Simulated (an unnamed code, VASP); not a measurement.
## Cross-check of CdCl2 between VASP and the unnamed code

Wanted: the spread between two codes on one cell, functional and k mesh. The cell comes out of the VASP series on this material, whose earlier steps may have relaxed, scaled or displaced it; both programs get it as it stands.

Main program and level: unnamed code; plane waves, with VASP 6.6.1 beside it; zone-centre phonons at PBEsol.

## 1. Set-up

Symmetry: R-3m, No. 166, trigonal system. Conventional cell: a = 3.850 Å, b = 3.850 Å, c = 17.460 Å, α = 90.00°, β = 90.00°, γ = 120.00°. Nearest to Cd lie 6 Cl at 2.63 Å. Cl has 3 Cd at 2.63 Å nearest. Farther neighbours and most contacts between anions are not listed.

## 2. The unnamed code: zone-centre phonons, PBEsol

The unnamed code runs on its default PAW (the set named soft_2) files.

Second derivatives magnify differences that forces hide, and they need a tight electronic threshold.

Contents of input.yaml:

```yaml
crystal:
  lattice:
    - [1.925000042, 1.111399293, 5.82]
    - [-1.925000042, 1.111399293, 5.82]
    - [0.0, -2.222798585, 5.82]
  atoms:
    - { symbol: Cd, position: [0.0, 0.0, 0.0] }
    - { symbol: Cl, position: [0.2525217022, 0.2525217022, 0.2525217022] }
    - { symbol: Cl, position: [0.7474782978, 0.7474782978, 0.7474782978] }
hamiltonian:
  xc: pbesol
  pseudopotentials: { kind: paw }
kpoints:
  mp_grid: { grid: [12, 12, 12] }
scf:
  occupations: { method: fixed }
phonons:
  method: dfpt
  qpoints: [[0, 0, 0]]
  dielectric: true
  rigid_motions: translations
```

Run with:

```bash
> dft run input.yaml --threads 4 --pin off --max-ram 9216MiB --backend cpu --events-out ev --progress --plain --runs-dir out
```

Numbers of over 12 decimals in the logs are rounded to 6 here.

The program printed:

```text
Engine: dft, x86_64-unknown-linux-gnu
Pseudopotentials: kind: paw
Pseudopotential: Cd, paw, valence charge 20, recommended cutoff 420 eV (normal), Cd.paw
Pseudopotential: Cl, paw, valence charge 7, recommended cutoff 420 eV (normal), Cl.paw
Functional definition: PBEsol
  exchange = pbesol_x
  correlation = pbesol_c
Crystal: 3 atoms, lattice volume = 74.709 Å³
Basis set: ecut = 420 eV, 1465 PW (Γ), exchange–correlation on 90×90×90 points (8 copies of the dense FFT grid, shifted against one another)
Bands: 21, of which v1, the nominal top of the filled ones, is band 17 counted from 1 (16 counted from 0)
Symmetry: 12 space group operations
k-points: 476 of 1728 (irreducible under 2 space group operations, time reversal used)
Non-local potential: Cd, projectors of the file, l = 0: 3, l = 1: 2, l = 2: 2, l = 3: 1
Non-local potential: Cl, projectors of the file, l = 0: 2, l = 1: 2, l = 2: 2
PAW form: soft (Blöchl's): semilocal exchange-correlation on the pseudo side does not see the compensation charge
PAW frozen core: Cd, regenerated for the run's functional, and the local potential with it (the file was generated under x = pbe(κ = 0.804, μ = 0.219515), c = pbe(β = 0.066725))
PAW frozen core: Cl, regenerated for the run's functional, and the local potential with it (the file was generated under x = pbe(κ = 0.804, μ = 0.219515), c = pbe(β = 0.066725))
PAW one-centre angular grid: Cd, 590 points (default); XC on 64 Gauss nodes
PAW one-centre angular grid: Cl, 110 points (default); XC on 64 Gauss nodes
Initial density: superposition of atomic densities (neutral atoms: chi_scale 0, normalization atom), corrected by the library's trained network
Initial wavefunctions: pseudopotential atomic-orbital guess
Functional: x = pbesol(κ = 0.804, μ = 0.123457), c = pbesol(β = 0.046)
SCF iter   1: F=—  HF=-10308.941799 eV  |F-HF|=—  |Δ(HF+E_count)|=         —  Δρ=5.12e-3  dr2=2.47e-2  ethr=1.77e-3  ⟨swp⟩=5.0  Hψ=39019  notcnv=0  defer=948
preconditioner: auto → Resta (q_TF=auto, 2.393 Å⁻¹)  ε∞=4.0  [insulator: Δε(μ)=3.334 eV  Ē_g=12.609 eV  n_scr=22 (ndim 8)  ℏωp=21.9 eV  f_vac=0.137  ε∞_Penn≈4.0]
SCF iter   2: F=—  HF=-10308.935091 eV  |F-HF|=—  |Δ(HF+E_count)|=   6.71e-3  Δρ=1.94e-3  dr2=3.66e-3  ethr=7.25e-5  ⟨swp⟩=2.9  Hψ=20465  notcnv=0  defer=952
SCF iter   3: F=—  HF=-10308.934217 eV  |F-HF|=—  |Δ(HF+E_count)|=   8.74e-4  Δρ=4.69e-4  dr2=1.15e-4  ethr=1.08e-5  ⟨swp⟩=2.0  Hψ=13956  notcnv=0  defer=952
SCF iter   4: F=—  HF=-10308.934258 eV  |F-HF|=—  |Δ(HF+E_count)|=   4.10e-5  Δρ=1.63e-4  dr2=1.91e-5  ethr=3.37e-7  ⟨swp⟩=2.4  Hψ=15523  notcnv=0  defer=300
SCF iter   5: F=—  HF=-10308.934269 eV  |F-HF|=—  |Δ(HF+E_count)|=   1.03e-5  Δρ=3.69e-5  dr2=1.09e-6  ethr=5.60e-8  ⟨swp⟩=2.0  Hψ=15224  notcnv=0
SCF iter   6: F=—  HF=-10308.934280 eV  |F-HF|=—  |Δ(HF+E_count)|=   1.12e-5  Δρ=8.79e-6  dr2=9.14e-8  ethr=3.22e-9  ⟨swp⟩=2.0  Hψ=16184  notcnv=0
SCF iter   7: F=—  HF=-10308.934280 eV  |F-HF|=—  |Δ(HF+E_count)|=   5.86e-8  Δρ=1.76e-6  dr2=3.09e-9  ethr=2.69e-10  ⟨swp⟩=2.0  Hψ=12868  notcnv=0
SCF iter   8: F=—  HF=-10308.934280 eV  |F-HF|=—  |Δ(HF+E_count)|=   4.65e-9  Δρ=5.48e-7  dr2=3.01e-10  ethr=9.10e-12  ⟨swp⟩=2.0  Hψ=16004  notcnv=0
SCF iter   9: F=-10308.934280 eV  HF=-10308.934280 eV  |F-HF|=6.73e-11  |Δ(HF+E_count)|=  4.93e-10  Δρ=1.60e-7  dr2=3.09e-11  ethr=1.00e-12  ⟨swp⟩=8.0  Hψ=57825  notcnv=0
SCF 1 converged in 9 iterations: F = -10308.934280 eV  dr2 = 3.09e-11
  greatest PAW one-centre occupation: 1.000 electrons in one spin orbital (limit 2), on the Cd atom at site 0 (counted from 0), in its partial waves of l = 0
NSCF: frozen V_eff on 5 k-points
DFPT response loops at Γ: preconditioner auto → Resta (q_TF=auto, 2.393 Å⁻¹)  ε∞=4.2 (no band partly filled); β = 1.00, the filter's whole step (`scf.mixing.beta` (0.50) is not read by the response loops at its default; to damp them type it under 1.00, their step now; it binds the ground state too); Broyden in place of MSR1
SCF converged after 9 iterations
Free energy (F): -10308.934280 eV
Harris-Foulkes:  -10308.934280 eV  (|F-HF|=6.73e-11)
Internal energy: -10308.934280 eV  (E = F + TS)
E sigma→0 (E₀):  -10308.934280 eV
Fermi energy:    3.840533 eV
--- Per-component energies (eV) ---
  E_band       = -569.553439
  E_kinetic    = 825.556070
  E_local      = -5040.628389  (includes V_loc(G=0)·N_el)
  E_nonlocal   = 96.562416
  E_hartree    = 2273.922251
  E_xc         = -385.978082
  E_vxc        = -461.889914  (∫ρ·V_xc dr)
  E_paw        = -5299.182793  (= ΣΔE_a)
  E_vpaw       = -536.998194  (= ΣTr[D̂ρ^β])
  E_aug_tail   = 0.000200  (compensation charges beyond the density's cutoff)
  E_ewald      = -2779.684777
  E_core_change = 0.498824  (= ΣΔE_core)
  E_smearing   = -0.000000  (= −TS)
  E_closure    = -0.000000  (closes the sum)
  Σ components = -10308.934280   (vs F -10308.934280, Δ=0.00e0)
--- Band table (eV; the first three rows and the last of 476) ---
  k-point 0: bands = [... 13 lower, 3.1341, 3.6213, 3.6243, 3.6243, 7.2351, 9.7847, 12.6733, 12.6733]
  k-point 1: bands = [... 13 lower, 3.0812, 3.4215, 3.6096, 3.6625, 7.4967, 10.0287, 12.3037, 12.7950]
  k-point 2: bands = [... 13 lower, 2.9297, 3.0142, 3.5794, 3.6320, 8.0845, 10.6029, 11.7857, 13.1077]
  k-point 475: bands = [... 13 lower, 3.0163, 3.0163, 3.7318, 3.7318, 8.3389, 9.8635, 12.9651, 12.9651]
--- Phonons (Γ-DFPT): 4 representative perturbations + reference, on 476 of 1728 k-points (Σ response iterations 12) ---
  k mesh reduced under 2 symmetry operations, with k and −k counted as one. Each operation leaves every solved perturbation unchanged. A smaller set is not considered because the run solves the response to a homogeneous field
  ASR residual: 3.583e-5 → 0.000e0 eV/Å²; symmetrization residual: 4.837e-5 eV/Å²
  ASR residual per site (eV/Å²): 3.58e-5 1.83e-5 1.83e-5
  Γ frequencies (cm⁻¹): 0.00 0.00 0.00 127.06 127.06 150.00 150.00 199.54 219.63
  ε∞ (high-frequency dielectric tensor):
        3.750786    -0.000000     0.000000
       -0.000000     3.750786    -0.000000
        0.000000    -0.000000     3.050773
  ε⁰ (static dielectric tensor: ions relaxed, cell fixed):
        8.478597    -0.000000    -0.000000
       -0.000000     8.478597    -0.000000
       -0.000000    -0.000000     3.928921
  ε⁰ − ε∞ (ionic part):
        4.727810    -0.000000    -0.000000
       -0.000000     4.727810    -0.000000
       -0.000000    -0.000000     0.878148
  softest optical mode at Γ: 127.06 cm⁻¹; the repairs (sum rule, projections) moved no ω² at Γ by more than (1.87 cm⁻¹)²
  Born effective charges Z* (e; rows j = field, columns β = displacement):
    site 0:
         2.65000    0.00000    0.00000
         0.00000    2.65000   -0.00000
        -0.00000   -0.00000    1.51924
    site 1:
        -1.32500    0.00000   -0.00000
         0.00000   -1.32500    0.00000
        -0.00000    0.00000   -0.75962
    site 2:
        -1.32500   -0.00000   -0.00000
        -0.00000   -1.32500    0.00000
         0.00000    0.00000   -0.75962
  Z* charge neutrality: 9.291e-5 e pre-enforcement
  k-mesh period / interband length: 46.2 Å / 1.65 Å = 28.02 at k = (0.0000, 0.0000, 0.0000), direct gap 3.611 eV — 14 or more, which is no proof of convergence
  optical modes at Γ without the LO–TO term, one row a degenerate level:
      ω (cm⁻¹)  modes    IR ((D/Å)²/amu)
        127.06      2             0.0000
        150.00      2             7.4527
        199.54      1             1.2247
        219.63      1             0.0000
  optical modes at Γ + LO–TO along q̂ = [1.0000, 0.0000, 0.0000]:
      ω (cm⁻¹)  modes    IR ((D/Å)²/amu)
        127.06      2             0.0000
        150.00      1             3.7263
[...]
optical modes at Γ + LO–TO along q̂ = [0.0000, 1.0000, 0.0000]:
      ω (cm⁻¹)  modes    IR ((D/Å)²/amu)
[...]
150.00      1             3.7263
        199.54      1             1.2247
        219.63      1             0.0000
        225.53      1             3.7263
  optical modes at Γ + LO–TO along q̂ = [0.0000, 0.0000, 1.0000]:
      ω (cm⁻¹)  modes    IR ((D/Å)²/amu)
        127.06      2             0.0000
        150.00      2             7.4527
        219.63      1             0.0000
        226.45      1             1.2247
--- Phonons (arbitrary-q DFPT): 1 explicit q-point ---
  q = [0, 0, 0] (of the zone-centre solve; hermiticity 7.60e-6, symmetrization 4.48e-6): 0.00 0.00 0.00 127.06 127.06 150.00 150.00 199.54 219.63
  sum rule: each row above includes the acoustic sum rule's correction from the zone centre's row sums; it moved no ω² by more than (0.37 cm⁻¹)²
```

Wall time 3.5 min (4 threads of Intel Xeon at 2.60GHz (Ice Lake), shared host); peak memory 2.8 GiB; 13 min of CPU time.

(Continued in part 2 of 3.)

[Lines on the potential files, build, host, timing and source positions are cut from VASP's logs without a mark.]

[Logs are printed without paths, hosts, clocks, repeated set-up lines and the standing remarks that a program may print on its own settings, such as how far it seeks lower states.]

[Hosts, paths, dates, database ids (printed as entryN), source tags and the programs' standing remarks are cut or masked in the printed files.]
